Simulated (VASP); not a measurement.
# TiOs (Pm-3m) in VASP: further runs

The runs below take TiOs through single point, with PBEsol.

All numbers are computed with VASP 6.6.1; they aren't measurements. Logs are shortened: lines on timing, memory, paths and dates and some standing lists are left out, and cuts for length are marked.

**1. The cell of the first run**

It takes space group Pm-3m (No. 221, cubic). Conventional cell: a = 3.062 Å, b = 3.062 Å, c = 3.062 Å, α = 90.00°, β = 90.00°, γ = 90.00°. Within 3.5 Å of Ti (site symmetry m-3m) lie 8 Os at 2.65 Å and 6 Ti at 3.06 Å. Os (site symmetry m-3m) has 8 Ti at 2.65 Å and 6 Os at 3.06 Å within 3.5 Å.

**2. Single point, PBEsol**

INCAR

```
  PREC = Accurate
  ENCUT = 520
  EDIFF = 1E-7
  ISMEAR = 0
  SIGMA = 0.1
  LREAL = F
  LASPH = T
  NELM = 100
  ALGO = Normal
  ISIF = 2
  LWAVE = F
  LCHARG = F
  GGA = PS
  NBANDS = 17
```

KPOINTS

```
Automatic mesh
0
Gamma
  14 14 14
```

POSCAR

```
TiOs
1.0
    3.0620687104      0.0000000000      0.0000000000
    0.0000000000      3.0620687104      0.0000000000
    0.0000000000      0.0000000000      3.0620687104
Ti Os
1 1
Direct
    0.5000000000      0.5000000000      0.5000000000
    0.0000000000      0.0000000000      0.0000000000
```

Potentials or basis: VASP PAW PBE potentials, release 64 (Ti_sv, Os).

Run with:

```bash
cat potpaw_PBE.64/Ti_sv/POTCAR potpaw_PBE.64/Os/POTCAR > POTCAR
mpirun -np 1 vasp_std > vasp.out
```

OUTCAR:

```text
PREC = Accurate
   ENCUT = 520
   EDIFF = 1E-7
   ISMEAR = 0
   LREAL = F
   LASPH = T
   NELM = 100
   ISIF = 2
   GGA = PS

 ion  position               nearest neighbor table
   1  0.500  0.500  0.500-   2 2.65   2 2.65   2 2.65   2 2.65   2 2.65   2 2.65   2 2.65   2 2.65

   2  0.000  0.000  0.000-   1 2.65   1 2.65   1 2.65   1 2.65   1 2.65   1 2.65   1 2.65   1 2.65

  LATTYP: Found a simple cubic cell.
 ALAT       =     3.0620687104

  Lattice vectors:

 A1 = (   3.0620687104,   0.0000000000,   0.0000000000)
 A2 = (   0.0000000000,   3.0620687104,   0.0000000000)
 A3 = (   0.0000000000,   0.0000000000,   3.0620687104)

Analysis of symmetry for initial positions (statically):
=====================================================================
 Subroutine PRICEL returns:
 Original cell was already a primitive cell.

 Routine SETGRP: Setting up the symmetry group for a
 simple cubic supercell.

 Subroutine GETGRP returns: Found 48 space group operations
 (whereof 48 operations were pure point group operations)
 out of a pool of 48 trial point group operations.

The static configuration has the point symmetry O_h .

Analysis of symmetry for dynamics (positions and initial velocities):
=====================================================================
 Subroutine PRICEL returns:
 Original cell was already a primitive cell.

 Routine SETGRP: Setting up the symmetry group for a
 simple cubic supercell.

 Subroutine GETGRP returns: Found 48 space group operations
 (whereof 48 operations were pure point group operations)
 out of a pool of 48 trial point group operations.

The dynamic configuration has the point symmetry O_h .

 Subroutine INISYM returns: Found 48 space group operations
 (whereof 48 operations are pure point group operations),
 and found     1 'primitive' translations

----------------------------------------------------------------------------------------

                                     Primitive cell

  volume of cell :      28.7108

  direct lattice vectors                    reciprocal lattice vectors
     3.062068710  0.000000000  0.000000000     0.326576604  0.000000000  0.000000000
     0.000000000  3.062068710  0.000000000     0.000000000  0.326576604  0.000000000
     0.000000000  0.000000000  3.062068710     0.000000000  0.000000000  0.326576604

  length of vectors
     3.062068710  3.062068710  3.062068710     0.326576604  0.326576604  0.326576604

  position of ions in fractional coordinates (direct lattice)
     0.500000000  0.500000000  0.500000000
     0.000000000  0.000000000  0.000000000

  ion indices of the primitive-cell ions
   primitive index   ion index
                 1           1
                 2           2

----------------------------------------------------------------------------------------

 KPOINTS: Automatic mesh

Automatic generation of k-mesh.
 Grid dimensions read from file:
 generate k-points for:   14   14   14

 Generating k-lattice:

  Cartesian coordinates                     Fractional coordinates (reciprocal lattice)
     0.023326900  0.000000000  0.000000000     0.071428571  0.000000000  0.000000000
     0.000000000  0.023326900  0.000000000     0.000000000  0.071428571  0.000000000
     0.000000000  0.000000000  0.023326900     0.000000000  0.000000000  0.071428571

  Length of vectors
     0.023326900  0.023326900  0.023326900

  Shift w.r.t. Gamma in fractional coordinates (k-lattice)
     0.000000000  0.000000000  0.000000000

 Subroutine IBZKPT returns following result:
 ===========================================

 Found    120 irreducible k-points:

 Following reciprocal coordinates:
            Coordinates               Weight
  0.000000  0.000000  0.000000      1.000000
  0.071429  0.000000  0.000000      6.000000
  0.142857  0.000000  0.000000      6.000000
  0.214286  0.000000  0.000000      6.000000
  0.285714  0.000000  0.000000      6.000000
  0.357143  0.000000  0.000000      6.000000
[... 16 lines left out ...]
  0.285714  0.214286  0.000000     24.000000
  0.357143  0.214286  0.000000     24.000000
 [... further k-points ...]
   k-points           NKPTS =    120   k-points in BZ     NKDIM =    120   number of bands    NBANDS=     17
   number of dos      NEDOS =    301   number of ions     NIONS =      2
   total plane-waves  NPLWV =  13824
   dimension x,y,z NGX =    24 NGY =   24 NGZ =   24
   dimension x,y,z NGXF=    48 NGYF=   48 NGZF=   48
   ions per type =               1   1
   NGX,Y,Z   is equivalent  to a cutoff of  13.03, 13.03, 13.03 a.u.
   NGXF,Y,Z  is equivalent  to a cutoff of  26.06, 26.06, 26.06 a.u.
 SYSTEM =  unknown system
   PREC   = accura    normal or accurate (medium, high low for compatibility)
   ISTART =      0    job   : 0-new  1-cont  2-samecut
   ICHARG =      2    charge: 1-file 2-atom 10-const
   ISPIN  =      1    spin polarized calculation?
   LNONCOLLINEAR =      F non collinear calculations
   LSORBIT =      F    spin-orbit coupling
   LASPH  =      T    aspherical Exc in radial PAW
   ENCUT  =  520.0 eV  38.22 Ry    6.18 a.u.   5.69  5.69  5.69*2*pi/ulx,y,z
   NELM   =    100;   NELMIN=  2; NELMDL= -5     # of ELM steps
   EDIFF  = 0.1E-06   stopping-criterion for ELM
   LREAL  =      F    real-space projection
   EDIFFG = 0.1E-05   stopping-criterion for IOM
   NSW    =      0    number of steps for IOM
   IBRION =     -1    ionic relax: 0-MD 1-quasi-New 2-CG
   NFREE  =      0    steps in history (QN), initial steepest desc. (CG)
   ISIF   =      2    stress and relaxation
   ISYM   =      2    0-nonsym 1-usesym 2-fastsym
   POTIM  = 0.5000    time-step for ionic-motion
   TEBEG  =    0.0;   TEEND  =   0.0 temperature during run
   PSTRESS=    0.0 pullay stress
   NELECT =      20.0000    total number of electrons
   NUPDOWN=      -1.0000    fix difference up-down
   EMIN   =  10.00;   EMAX   =-10.00  energy-range for DOS
   EFERMI =   0.00;   METHOD = LEGACY
   ISMEAR =     0;   SIGMA  =   0.10  broadening in eV -4-tet -1-fermi 0-gaus
   EFERMI_NEDOS =   21; number of points for ismear=-14 and -15
   IALGO  =     38    algorithm
   IMIX   =      4    mixing-type and parameters
     AMIX     =   0.40;   BMIX     =  1.00
     AMIX_MAG =   1.60;   BMIX_MAG =  1.00
  volume/ion in A,a.u.               =      14.36        96.87
  Fermi-wavevector in a.u.,A,eV,Ry     =   1.451231  2.742429 28.654844  2.106072
  Thomas-Fermi vector in A             =   2.568752
   LORBIT       =      0    0 simple, 1 ext, 2 COOP (PROOUT), +10 PAW based schemes
   GGA     = PS    functional components
   LHFCALC =     F    Hartree Fock is set to
   AEXX    =    0.0000 exact exchange contribution
   IVDW    =     0    specifies the selected vdW correction
   LEPSILON=     F    determine dielectric tensor
   LRPA    =     F    only Hartree local field effects (RPA)
 non-spin polarized calculation
 Gauss-broadening in eV      SIGMA  =   0.10
  energy-cutoff  :      520.00
  volume of cell :       28.71
 maximum number of plane-waves:       804
 NGX is ok and might be reduce to    24
   NGX = 11   NGY = 11   NGZ = 11

 number of electron      20.0000007 magnetization

 Free energy of the ion-electron system (eV)
  ---------------------------------------------------
  ext. energy  EPLUGINS =         0.00000000
  ---------------------------------------------------
  free energy    TOTEN  =       -22.02513997 eV

  energy without entropy =      -22.02302415  energy(sigma->0) =      -22.02408206

 E-fermi :   9.4821     XC(G=0): -13.3218

 val. band max:        9.4601497395   @ k =   0.3571   0.0714   0.0000
 cond. band min:       9.4886290554   @ k =   0.5000   0.3571   0.0000
 fundamental gap:      0.0284793159
 Fermi energy:         9.4821298868

 k-point     1 :       0.0000    0.0000    0.0000
  band No.  band energies     occupation
      1     -47.2509      2.00000
      2     -23.4903      2.00000
      3     -23.4903      2.00000
      4     -23.4903      2.00000
      5       0.8522      2.00000
      6       4.0744      2.00000
[... 9 lines left out ...]
     16      18.6001      0.00000
     17      18.6001      0.00000

 k-point     2 :       0.0714    0.0000    0.0000
  band No.  band energies     occupation
      1     -47.2495      2.00000
      2     -23.5037      2.00000
      3     -23.4900      2.00000
      4     -23.4900      2.00000
      5       0.9663      2.00000
      6       4.1285      2.00000
[... 9 lines left out ...]
     16      18.1869      0.00000
     17      18.9850      0.00000

 k-point     3 :       0.1429    0.0000    0.0000
  band No.  band energies     occupation
      1     -47.2455      2.00000
      2     -23.5412      2.00000
      3     -23.4893      2.00000
      4     -23.4893      2.00000
      5       1.2985      2.00000
      6       4.2883      2.00000
[... 9 lines left out ...]
     16      17.1684      0.00000
     17      19.9652      0.00000

 k-point     4 :       0.2143    0.0000    0.0000
  band No.  band energies     occupation
      1     -47.2397      2.00000
      2     -23.5950      2.00000
      3     -23.4882      2.00000
      4     -23.4882      2.00000
      5       1.8173      2.00000
      6       4.5450      2.00000
[... 9 lines left out ...]
     16      15.9128      0.00000
     17      21.2760      0.00000
[... 343 lines left out ...]
      1     -47.2300      2.00000
      2     -23.5969      2.00000
      3     -23.5711      2.00000
      4     -23.4826      2.00000
      5       2.6162      2.00000
      6       4.9203      2.00000
[... 9 lines left out ...]
     16      17.0205      0.00000
     17      19.0242      0.00000

 k-point    23 :       0.2857    0.2143    0.0000
  band No.  band energies     occupation
      1     -47.2245      2.00000
      2     -23.6409      2.00000
      3     -23.5751      2.00000
      4     -23.4794      2.00000
      5       3.1069      2.00000
      6       5.0766      2.00000
[... 9 lines left out ...]
     16      15.9757      0.00000
     17      19.6084      0.00000

 k-point    24 :       0.3571    0.2143    0.0000
  band No.  band energies     occupation
      1     -47.2195      2.00000
      2     -23.6877      2.00000
      3     -23.5712      2.00000
      4     -23.4766      2.00000
      5       3.5843      2.00000
      6       5.1685      2.00000
[... 9 lines left out ...]
     16      14.6838      0.00000
     17      20.4670      0.00000

 [... further k-points ...]
[... 5 lines left out ...]
  --------------------------------------------------------------------------------------
  -------------------------------------------------------------------------------------
  Total       -0.0091330     -0.0091330     -0.0091330      0.0000000      0.0000000      0.0000000
  in kB       -0.5096561     -0.5096561     -0.5096561      0.0000000      0.0000000      0.0000000
  external PRESSURE =      -0.5096561 kB  Pullay stress =       0.0000000 kB

 VOLUME and BASIS-vectors are now :
 -----------------------------------------------------------------------------
  energy-cutoff  :      520.00
  volume of cell :       28.71
      direct lattice vectors                 reciprocal lattice vectors
     3.062068710  0.000000000  0.000000000     0.326576604  0.000000000  0.000000000
     0.000000000  3.062068710  0.000000000     0.000000000  0.326576604  0.000000000
     0.000000000  0.000000000  3.062068710     0.000000000  0.000000000  0.326576604

 POSITION                                       TOTAL-FORCE (eV/Angst)
 -----------------------------------------------------------------------------------
      1.53103      1.53103      1.53103         0.000000      0.000000      0.000000
      0.00000      0.00000      0.00000         0.000000      0.000000      0.000000
 -----------------------------------------------------------------------------------
    total drift:                                0.000000      0.000000     -0.000000

  FREE ENERGIE OF THE ION-ELECTRON SYSTEM (eV)
  ---------------------------------------------------
  free  energy   TOTEN  =       -22.0251399655 eV

  energy  without entropy=      -22.0230241470  energy(sigma->0) =      -22.02408206
```

It used 54 s of CPU time on 1 thread of Intel(R) Xeon(R) Platinum 8375C CPU @ 2.90GHz (Ice Lake) (shared host).

Results:

```yaml
Free_energy: -22.0251 eV
Pressure: -0.1 GPa
Band_gap_on_the_k_mesh: zero (bands 10 and 11 overlap by 1.50 eV)
```

Caveat: the PAW data sets were made with another functional, which shifts forces and pressure a little; spin-orbit coupling is left out, which moves the levels of the heavy elements.

**3. Single point, PBEsol**

INCAR

```
SYSTEM = TiOs
PREC     = Accurate       ! precision mode
ENCUT    = 520            ! plane-wave cutoff, eV
EDIFF    = 1E-6           ! SCF threshold, eV
ISMEAR   = -1             ! smearing method
SIGMA    = 0.15           ! smearing width, eV
LREAL    = .False.        ! projectors in reciprocal space
LASPH    = .True.         ! aspherical terms in the spheres
NELM     = 100            ! most SCF steps
ALGO     = Normal         ! electronic algorithm
ISIF     = 2              ! what is computed and relaxed
LWAVE    = .False.        ! write WAVECAR
LCHARG   = .False.        ! write CHGCAR
GGA      = PS             ! functional
NBANDS   = 17             ! bands
```

KPOINTS

```
Automatic mesh
0
Gamma
  14 14 14
  0 0 0
```

POSCAR

```
TiOs
1.0
    3.0618553581      0.0000000000      0.0000000000
    0.0000000000      3.0618553581      0.0000000000
    0.0000000000      0.0000000000      3.0618553581
Ti Os
1 1
Direct
    0.5000000000      0.5000000000      0.5000000000
    0.0000000000      0.0000000000      0.0000000000
```

Potentials or basis: VASP PAW PBE potentials, release 64 (Ti_sv, Os).

Run with:

```bash
cat potpaw_PBE.64/Ti_sv/POTCAR potpaw_PBE.64/Os/POTCAR > POTCAR
mpirun -np 1 vasp_std > vasp.out
```

It took 30 s on 1 thread of Intel Xeon Platinum 8375C at 2.90GHz (Ice Lake), shared host; peak memory 0.19 GiB.

It converged, with:

```
Free energy            : -22.0401 eV
Pressure               : -0.1 GPa
Band gap on the k mesh : zero (bands 10 and 11 overlap by 1.50 eV)
```

Levels at points of the mesh, in eV from the Fermi level:
```
           k point  band 8  band 9  band 10  band 11  band 12  band 13
(0.00, 0.00, 0.00)   -1.36   -1.36    -1.36     1.88     1.88     3.77
(0.50, 0.00, 0.00)   -1.67   -1.67    -0.93    -0.11     0.66     0.66
(0.50, 0.50, 0.00)   -3.25    0.94     0.94     1.14     1.24     2.19
(0.50, 0.50, 0.50)   -1.60   -1.60    -1.60     1.36     1.36     3.07
```

Caveat: the PAW data sets were made with another functional, which shifts forces and pressure a little; spin-orbit coupling is left out, which moves the levels of the heavy elements.
